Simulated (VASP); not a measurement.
# LaHf3Si4O15 (a cell with a defect) in VASP: notebook

LaHf3Si4O15 (a cell with a defect) is run at these levels: LDA, PBE; tasks: single point.

Program: VASP 6.6.1. These are calculated values, not measurements. Logs are shortened: lines on timing, memory, paths and dates and some standing lists are left out, and cuts for length are marked.

## Step 1: The cell of the first run

The cell holds a defect, 23 atoms: a = 6.647 Å, b = 6.647 Å, c = 6.015 Å, α = 90.00°, β = 90.00°, γ = 90.00°.

## Step 2: Single point, LDA

The input, INCAR:

```
SYSTEM = LaHf3Si4O15
PREC = Accurate
ENCUT = 520
EDIFF = 1E-6
ISMEAR = -1
SIGMA = 0.01
LREAL = .False.
LASPH = .True.
NELM = 200
ALGO = Normal
ISIF = 2
LWAVE = .False.
LCHARG = .True.
LELF = .True.
LVHAR = .True.
NBANDS = 90
NELECT = 146.0
GGA_COMPAT = .False.
LMAXMIX = 6
```

The input, KPOINTS:

```
Automatic mesh
0
Gamma
  1 1 1
  0.25 0.25 0.25
```

The input, POSCAR:

```
LaHf3Si4O15
1.0
    6.6465279248      0.0000000000      0.0000000000
    0.0000000000      6.6465279248      0.0000000000
    0.0000000000      0.0000000000      6.0147349639
Hf La Si O
3 1 4 15
Direct
    0.0208744071     -0.0004119350      0.0003697431
   -0.0108625539      0.4992548355      0.2519098734
    0.5173625361     -0.0008221801      0.7484045365
    0.4697330596      0.4990839258      0.5081811941
   -0.1163300764      0.4997101316      0.8285986339
    0.5220319600     -0.0006108619      0.2466285475
    0.0158911799     -0.0006875250      0.5056092523
    0.4680480099      0.4993336577     -0.0059901611
    0.0197311850      0.8078783134      0.3309001255
    0.4692877624      0.3040102092      0.8359728775
    0.7030940661     -0.0007581505      0.0627765961
    0.3284471394      0.0004341762      0.0795856555
    0.8377793446      0.5003822390      0.5678636385
    0.0201960660      0.1915629658      0.3317723456
    0.4692010014      0.6946381773      0.8361667591
    0.2918371115      0.4994314620      0.1789572012
    0.8327221124     -0.0009237250      0.6858535816
    0.0043585023      0.6870098517      0.9315937343
    0.5340295566      0.1773412347      0.4303492486
    0.0043854297      0.3120189935      0.9307882953
    0.5321581161      0.8205562600      0.4292974786
    0.2008139061     -0.0009879773      0.6843262936
    0.7084385473      0.4994190767      0.0823094420
```

Potentials or basis: VASP PAW LDA potentials, release 64 (Hf_pv, La, Si, O).

On the command line:

```console
$ cat potpaw_LDA.64/Hf_pv/POTCAR potpaw_LDA.64/La/POTCAR potpaw_LDA.64/Si/POTCAR potpaw_LDA.64/O/POTCAR > POTCAR
$ mpirun -np 1 vasp_std > vasp.out
```

OUTCAR:

```text
SYSTEM = LaHf3Si4O15
   PREC = Accurate
   ENCUT = 520
   EDIFF = 1E-6
   ISMEAR = -1
   LREAL = .False.
   LASPH = .True.
   NELM = 200
   ISIF = 2
   NELECT = 146.0

 ion  position               nearest neighbor table
   1  0.021  1.000  0.000-  12 2.10  20 2.12  18 2.12  11 2.15  22 2.25  17 2.27   9 2.36  14 2.37
                             7 2.98   7 3.04   3 3.63   2 3.66   2 3.66   3 3.67
   2  0.989  0.499  0.252-  16 2.06  14 2.11   9 2.12  23 2.13  13 2.15  18 2.30  20 2.30   5 2.64
                             4 3.55   1 3.66   1 3.66
   3  0.517  0.999  0.748-  15 2.12  10 2.12  17 2.13  22 2.14  19 2.25  11 2.26  21 2.26  12 2.35
                             6 3.00   6 3.02   1 3.63   4 3.64   4 3.64   1 3.67
   4  0.470  0.499  0.508-  21 2.23  19 2.23  16 2.31  10 2.36  15 2.36  13 2.47   8 2.92   8 3.09
                             5 3.36   2 3.55   3 3.64   3 3.64
   5  0.884  0.500  0.829-  13 1.60  18 1.61  20 1.61  23 1.92   2 2.64   8 2.94   4 3.36
   6  0.522  0.999  0.247-  21 1.62  19 1.62  12 1.63  11 1.63   3 3.00   3 3.02
   7  0.016  0.999  0.506-  17 1.63  22 1.63   9 1.65  14 1.65   1 2.98   1 3.04
   8  0.468  0.499  0.994-  15 1.61  10 1.61  16 1.62  23 1.68   4 2.92   5 2.94   4 3.09
   9  0.020  0.808  0.331-   7 1.65   2 2.12   1 2.36
  10  0.469  0.304  0.836-   8 1.61   3 2.12   4 2.36
  11  0.703  0.999  0.063-   6 1.63   1 2.15   3 2.26
  12  0.328  0.000  0.080-   6 1.63   1 2.10   3 2.35
  13  0.838  0.500  0.568-   5 1.60   2 2.15   4 2.47
  14  0.020  0.192  0.332-   7 1.65   2 2.11   1 2.37
  15  0.469  0.695  0.836-   8 1.61   3 2.12   4 2.36
  16  0.292  0.499  0.179-   8 1.62   2 2.06   4 2.31
  17  0.833  0.999  0.686-   7 1.63   3 2.13   1 2.27
  18  0.004  0.687  0.932-   5 1.61   1 2.12   2 2.30
  19  0.534  0.177  0.430-   6 1.62   4 2.23   3 2.25
  20  0.004  0.312  0.931-   5 1.61   1 2.12   2 2.30
  21  0.532  0.821  0.429-   6 1.62   4 2.23   3 2.26
  22  0.201  0.999  0.684-   7 1.63   3 2.14   1 2.25
  23  0.708  0.499  0.082-   8 1.68   5 1.92   2 2.13

  LATTYP: Found a simple tetragonal cell.
 ALAT       =     6.6465279248
 C/A-ratio  =     0.9049439094

  Lattice vectors:

 A1 = (   6.6465279248,   0.0000000000,   0.0000000000)
 A2 = (   0.0000000000,   6.6465279248,   0.0000000000)
 A3 = (   0.0000000000,   0.0000000000,   6.0147349639)

Analysis of symmetry for initial positions (statically):
=====================================================================
 Subroutine PRICEL returns:
 Original cell was already a primitive cell.

 Routine SETGRP: Setting up the symmetry group for a
 simple tetragonal supercell.

 Subroutine GETGRP returns: Found  1 space group operations
 (whereof  1 operations were pure point group operations)
 out of a pool of 16 trial point group operations.

The static configuration has the point symmetry C_1 .

Analysis of symmetry for dynamics (positions and initial velocities):
=====================================================================
 Subroutine PRICEL returns:
 Original cell was already a primitive cell.

 Routine SETGRP: Setting up the symmetry group for a
 simple tetragonal supercell.

 Subroutine GETGRP returns: Found  1 space group operations
 (whereof  1 operations were pure point group operations)
 out of a pool of 16 trial point group operations.

The dynamic configuration has the point symmetry C_1 .

 Subroutine INISYM returns: Found  1 space group operations
 (whereof  1 operations are pure point group operations),
 and found     1 'primitive' translations

----------------------------------------------------------------------------------------

                                     Primitive cell

  volume of cell :     265.7089

  direct lattice vectors                    reciprocal lattice vectors
     6.646527925  0.000000000  0.000000000     0.150454495  0.000000000  0.000000000
     0.000000000  6.646527925  0.000000000     0.000000000  0.150454495  0.000000000
     0.000000000  0.000000000  6.014734964     0.000000000  0.000000000  0.166258365

  length of vectors
     6.646527925  6.646527925  6.014734964     0.150454495  0.150454495  0.166258365

  position of ions in fractional coordinates (direct lattice)
     0.020874407  0.999588065  0.000369743
     0.989137446  0.499254835  0.251909873
     0.517362536  0.999177820  0.748404536
     0.469733060  0.499083926  0.508181194
     0.883669924  0.499710132  0.828598634
     0.522031960  0.999389138  0.246628548
[... 15 lines left out ...]
     0.200813906  0.999012023  0.684326294
     0.708438547  0.499419077  0.082309442

  ion indices of the primitive-cell ions
   primitive index   ion index
                 1           1
                 2           2
                 3           3
                 4           4
                 5           5
                 6           6
[... 15 lines left out ...]
                22          22
                23          23

[... 60 lines left out ...]
   PSTRESS=    0.0 pullay stress
   NELECT =     146.0000    total number of electrons
   NUPDOWN=      -1.0000    fix difference up-down
   EMIN   =  10.00;   EMAX   =-10.00  energy-range for DOS
   EFERMI =   0.00;   METHOD = LEGACY
   ISMEAR =    -1;   SIGMA  =   0.01  broadening in eV -4-tet -1-fermi 0-gaus
   EFERMI_NEDOS =   21; number of points for ismear=-14 and -15
   IALGO  =     38    algorithm
   IMIX   =      4    mixing-type and parameters
     AMIX     =   0.40;   BMIX     =  1.00
     AMIX_MAG =   1.60;   BMIX_MAG =  1.00
  volume/ion in A,a.u.               =      11.55        77.96
  Fermi-wavevector in a.u.,A,eV,Ry     =   1.340881  2.533899 24.462774  1.797963
  Thomas-Fermi vector in A             =   2.469159
   LORBIT       =      0    0 simple, 1 ext, 2 COOP (PROOUT), +10 PAW based schemes
   GGA     = CA    functional components
   LHFCALC =     F    Hartree Fock is set to
   AEXX    =    0.0000 exact exchange contribution
   IVDW    =     0    specifies the selected vdW correction
   LEPSILON=     F    determine dielectric tensor
   LRPA    =     F    only Hartree local field effects (RPA)
 non-spin polarized calculation
  energy-cutoff  :      520.00
  volume of cell :      265.71
 maximum number of plane-waves:      7149
 NGX is ok and might be reduce to    50
   NGX = 25   NGY = 25   NGZ = 23

 number of electron     145.9999961 magnetization

 Free energy of the ion-electron system (eV)
  ---------------------------------------------------
  ext. energy  EPLUGINS =         0.00000000
  ---------------------------------------------------
  free energy    TOTEN  =      -225.28359637 eV

  energy without entropy =     -225.28359637  energy(sigma->0) =     -225.28359637

 E-fermi :   3.7397     XC(G=0): -11.2438

 val. band max:        3.4799924781   @ k =  -0.2500  -0.2500   0.2500
 cond. band min:       7.1181846374   @ k =   0.2500  -0.2500   0.2500
 fundamental gap:      3.6381921592
 Fermi energy:         3.7396856003

 k-point     1 :       0.2500    0.2500    0.2500
  band No.  band energies     occupation
      1     -26.5987      2.00000
      2     -26.3561      2.00000
      3     -26.2287      2.00000
      4     -25.6460      2.00000
      5     -25.5946      2.00000
      6     -25.5846      2.00000
[... 77 lines left out ...]
     84       9.4366      0.00000
     85       9.4522      0.00000

 k-point     2 :      -0.2500    0.2500    0.2500
  band No.  band energies     occupation
      1     -26.5985      2.00000
      2     -26.3563      2.00000
      3     -26.2287      2.00000
      4     -25.6461      2.00000
      5     -25.5947      2.00000
      6     -25.5844      2.00000
[... 77 lines left out ...]
     84       9.4088      0.00000
     85       9.4615      0.00000

 k-point     3 :      -0.2500   -0.2500    0.2500
  band No.  band energies     occupation
      1     -26.5985      2.00000
      2     -26.3563      2.00000
      3     -26.2287      2.00000
      4     -25.6461      2.00000
      5     -25.5946      2.00000
      6     -25.5845      2.00000
[... 77 lines left out ...]
     84       9.4090      0.00000
     85       9.4622      0.00000

 k-point     4 :       0.2500   -0.2500    0.2500
  band No.  band energies     occupation
      1     -26.5987      2.00000
      2     -26.3561      2.00000
      3     -26.2287      2.00000
      4     -25.6460      2.00000
      5     -25.5946      2.00000
      6     -25.5845      2.00000
[... 77 lines left out ...]
     84       9.4365      0.00000
     85       9.4500      0.00000
 [bands above 85 left out]

------------------------ aborting loop because EDIFF is reached ----------------------------------------

  FORCE on cell =-STRESS in cart. coord.  units (eV):
  Direction    XX          YY          ZZ          XY          YZ          ZX
  --------------------------------------------------------------------------------------
  -------------------------------------------------------------------------------------
  Total      -19.4672843    -16.3429571    -10.0504076     -0.0374038     -0.0675709      7.9639935
  in kB     -117.3842396    -98.5451058    -60.6021585     -0.2255381     -0.4074403     48.0214549
  external PRESSURE =     -92.1771680 kB  Pullay stress =       0.0000000 kB

 VOLUME and BASIS-vectors are now :
 -----------------------------------------------------------------------------
  energy-cutoff  :      520.00
  volume of cell :      265.71
      direct lattice vectors                 reciprocal lattice vectors
     6.646527925  0.000000000  0.000000000     0.150454495  0.000000000  0.000000000
     0.000000000  6.646527925  0.000000000     0.000000000  0.150454495  0.000000000
     0.000000000  0.000000000  6.014734964     0.000000000  0.000000000  0.166258365

 POSITION                                       TOTAL-FORCE (eV/Angst)
 -----------------------------------------------------------------------------------
      0.13874      6.64379      0.00222         0.070224     -0.019900     -0.109931
      6.57433      3.31831      1.51517        -0.003783      0.033835     -0.242271
      3.43866      6.64106      4.50145        -0.151034      0.012549      0.014438
      3.12209      3.31718      3.05658         0.228492     -0.006207      0.001420
      5.87334      3.32134      4.98380         0.129792      0.004226      0.093594
      3.46970      6.64247      1.48341         0.009522      0.000199      0.023162
[... 15 lines left out ...]
      1.33472      6.63996      4.11604         0.058751      0.009122      0.223125
      4.70866      3.31940      0.49507         0.227838     -0.006918     -0.042711
 -----------------------------------------------------------------------------------
    total drift:                                0.001346     -0.000695     -0.001686

  FREE ENERGIE OF THE ION-ELECTRON SYSTEM (eV)
  ---------------------------------------------------
  free  energy   TOTEN  =      -225.2835963746 eV

  energy  without entropy=     -225.2835963746  energy(sigma->0) =     -225.28359637
```

Run time: 3.6 min. Hardware: 1 thread of Intel Xeon 8481C, shared host; peak memory 0.32 GiB.

What came out:

```
Free energy   : -225.2836 eV
Largest force : 0.365 eV/Å
```

Forces in eV/Å, atoms in the order of the input:
```
Hf   0.070 -0.020 -0.110
Hf  -0.004  0.034 -0.242
Hf  -0.151  0.013  0.014
La   0.228 -0.006  0.001
Si   0.130  0.004  0.094
Si   0.010  0.000  0.023
Si   0.035  0.002  0.017
Si   0.003 -0.015 -0.005
O   -0.073 -0.097 -0.203
O    0.141 -0.135 -0.088
O    0.045  0.006 -0.234
O   -0.125 -0.022 -0.217
O    0.047 -0.020 -0.168
O   -0.089  0.091 -0.211
O    0.137  0.156 -0.110
O   -0.229 -0.009  0.039
O   -0.064  0.000  0.231
O   -0.131  0.091  0.298
O   -0.073 -0.180  0.173
O   -0.141 -0.098  0.322
O   -0.053  0.204  0.195
O    0.059  0.009  0.223
O    0.228 -0.007 -0.043
```

Caveat: the cell carries a net charge on a neutralising background, which shifts energy and pressure; the cell is charged against a uniform background, so pressure and absolute levels hang on convention; spin-orbit coupling is left out, which moves the levels of the heavy elements.

## Step 3: Single point, LDA

The input, INCAR:

```
SYSTEM = LaHf3Si4O15
PREC     = Accurate       ! precision mode
ENCUT    = 520            ! plane-wave cutoff, eV
EDIFF    = 1E-6           ! SCF threshold, eV
ISMEAR   = -1             ! smearing method
SIGMA    = 0.01           ! smearing width, eV
LREAL    = .FALSE.        ! projectors in reciprocal space
LASPH    = .TRUE.         ! aspherical terms in the spheres
NELM     = 200            ! most SCF steps
ALGO     = Normal         ! electronic algorithm
ISIF     = 2              ! what is computed and relaxed
LWAVE    = .FALSE.        ! write WAVECAR
LCHARG   = .FALSE.        ! write CHGCAR
NBANDS   = 90             ! bands
NELECT   = 148.0        
GGA_COMPAT= .FALSE.      
LMAXMIX  = 6              ! l up to which the mixer works
```

KPOINTS is that of step 2.

The input, POSCAR:

```
LaHf3Si4O15
1.0
    6.6465279248      0.0000000000      0.0000000000
    0.0000000000      6.6465279248      0.0000000000
    0.0000000000      0.0000000000      6.0147349639
Hf La Si O
3 1 4 15
Direct
   -0.0006512335      0.0020171953     -0.0055196938
   -0.0146006940      0.5015226207      0.2298714313
    0.4991864776      0.0005109298      0.7486633553
    0.4939132101      0.5011425150      0.5172490666
    0.0458730353      0.5027495147      0.7316913108
    0.4985204479      0.0011924027      0.2443759804
   -0.0016502078      0.0013218473      0.4949228603
    0.4869805730      0.5004900584      0.0102639047
    0.0021687556      0.8179476061      0.3138836824
    0.4902319257      0.3030116659      0.8505825106
    0.6860887049      0.0037974559      0.0692758640
    0.3126034796     -0.0000999182      0.0676908232
    0.8537669004      0.5029254729      0.5557597006
    0.0022718625      0.1851548105      0.3140921501
    0.4961067840      0.6986794441      0.8519409947
    0.2948736946      0.5024942513      0.1774565021
    0.8136369826      0.0025828200      0.6753247821
   -0.0060991356      0.6868302502      0.9242458168
    0.4927723235      0.1739505168      0.4321314787
   -0.0002205597      0.3153790581      0.9214441888
    0.5014785108      0.8272805946      0.4305928703
    0.1815944885     -0.0012548512      0.6776834533
    0.6840290102      0.4968114615      0.1670396391
```

Potentials or basis: VASP PAW LDA potentials, release 64 (Hf_pv, La, Si, O).

On the command line:

```console
$ cat potpaw_LDA.64/Hf_pv/POTCAR potpaw_LDA.64/La/POTCAR potpaw_LDA.64/Si/POTCAR potpaw_LDA.64/O/POTCAR > POTCAR
$ mpirun -np 1 vasp_std > vasp.out
```

It took 2.3 min on 1 thread of Intel Xeon 8481C, shared host; peak memory 0.32 GiB.

The run converged. Its results:

- Free energy: -214.2770 eV
- Largest force: 0.362 eV/Å

Forces on the atoms (eV/Å):
```
Hf   0.085 -0.033 -0.010
Hf  -0.120  0.020 -0.173
Hf  -0.073  0.056  0.038
La   0.310 -0.041 -0.105
Si  -0.276  0.014  0.174
Si  -0.027  0.034 -0.007
Si   0.021 -0.010  0.011
Si   0.030 -0.030  0.036
O   -0.067 -0.024 -0.241
O    0.020 -0.180 -0.101
O    0.029 -0.020 -0.218
O   -0.055 -0.017 -0.196
O    0.138 -0.048 -0.266
O   -0.028  0.028 -0.220
O   -0.058  0.186 -0.121
O   -0.174  0.005 -0.033
O   -0.045  0.004  0.224
O    0.098  0.102  0.250
O    0.030 -0.180  0.174
O   -0.032 -0.096  0.347
O   -0.006  0.183  0.204
O    0.042  0.014  0.206
O    0.156  0.031  0.026
```

Levels at points of the mesh, in eV from the Fermi level:
```
           k point  band 70  band 71  band 72  band 73  band 74  band 75  band 76  band 77  band 78  band 79
(0.25, 0.25, 0.25)    -2.83    -2.70    -2.53    -2.39    -0.35     2.53     2.96     3.16     3.20     3.59
```

Caveat: the cell carries a net charge on a neutralising background, which shifts energy and pressure; the cell is charged against a uniform background, so pressure and absolute levels hang on convention; spin-orbit coupling is left out, which moves the levels of the heavy elements.

## Step 4: Single point, PBE

Changes to INCAR since step 3:

```diff
@@ -13,4 +13,5 @@
 LCHARG   = .FALSE.        ! write CHGCAR
+GGA      = PE             ! functional
 NBANDS   = 90             ! bands
-NELECT   = 148.0        
+NELECT   = 146.0        
 GGA_COMPAT= .FALSE.
```

The input, KPOINTS:

```
Automatic mesh
0
G
  1 1 1
  0 0 0
```

The input, POSCAR:

```
LaHf3Si4O15
1.0
    6.6465279248      0.0000000000      0.0000000000
    0.0000000000      6.6465279248      0.0000000000
    0.0000000000      0.0000000000      6.0147349639
Hf La Si O
3 1 4 15
Direct
    0.0208744071     -0.0004119350      0.0003697431
   -0.0108625539      0.4992548355      0.2519098734
    0.5173625361     -0.0008221801      0.7484045365
    0.4697330596      0.4990839258      0.5081811941
   -0.1163300764      0.4997101316      0.8285986339
    0.5220319600     -0.0006108619      0.2466285475
    0.0158911799     -0.0006875250      0.5056092523
    0.4680480099      0.4993336577     -0.0059901611
    0.0197311850      0.8078783134      0.3309001255
    0.4692877624      0.3040102092      0.8359728775
    0.7030940661     -0.0007581505      0.0627765961
    0.3284471394      0.0004341762      0.0795856555
    0.8377793446      0.5003822390      0.5678636385
    0.0201960660      0.1915629658      0.3317723456
    0.4692010014      0.6946381773      0.8361667591
    0.2918371115      0.4994314620      0.1789572012
    0.8327221124     -0.0009237250      0.6858535816
    0.0043585023      0.6870098517      0.9315937343
    0.5340295566      0.1773412347      0.4303492486
    0.0043854297      0.3120189935      0.9307882953
    0.5321581161      0.8205562600      0.4292974786
    0.2008139061     -0.0009879773      0.6843262936
    0.7084385473      0.4994190767      0.0823094420
```

Potentials or basis: VASP PAW PBE potentials, release 64 (Hf_pv, La, Si, O).

On the command line:

```console
$ cat potpaw_PBE.64/Hf_pv/POTCAR potpaw_PBE.64/La/POTCAR potpaw_PBE.64/Si/POTCAR potpaw_PBE.64/O/POTCAR > POTCAR
$ mpirun -np 1 vasp_gam > vasp.out
```

Run time: 97 s. Hardware: 1 thread of Intel Xeon 8481C, shared host; peak memory 0.33 GiB.

The run converged. Its results:

| Property | Result |
| --- | --- |
| Free energy | -203.6853 eV |
| Largest force | 0.737 eV/Å |

Forces on the atoms (eV/Å):
```
Hf   0.427 -0.012 -0.088
Hf  -0.549  0.024 -0.070
Hf  -0.098  0.006  0.034
La  -0.077 -0.007  0.047
Si   0.312  0.002  0.012
Si  -0.037 -0.001 -0.174
Si   0.040  0.005  0.029
Si   0.144 -0.015 -0.288
O    0.005 -0.209  0.468
O   -0.022 -0.142  0.507
O    0.221  0.005  0.512
O   -0.169 -0.016  0.643
O    0.176 -0.014  0.305
O   -0.007  0.202  0.472
O   -0.027  0.163  0.490
O   -0.263 -0.008 -0.136
O   -0.213 -0.003 -0.484
O   -0.222  0.173 -0.391
O    0.137  0.123 -0.334
O   -0.233 -0.180 -0.377
O    0.146 -0.095 -0.316
O    0.191  0.006 -0.712
O    0.118 -0.008 -0.148
```

Levels at points of the mesh, in eV from the Fermi level:
```csv
k point,band 70,band 71,band 72,band 73,band 74,band 75,band 76,band 77
"(0.00, 0.00, 0.00)",-1.01,-0.99,-0.55,-0.28,3.14,3.83,4.68,5.10
```

Caveat: the k points lie up to 1.04 Å⁻¹ apart, too coarse for converged energies, forces and pressures; the cell carries a net charge on a neutralising background, which shifts energy and pressure; the cell is charged against a uniform background, so pressure and absolute levels hang on convention; spin-orbit coupling is left out, which moves the levels of the heavy elements.
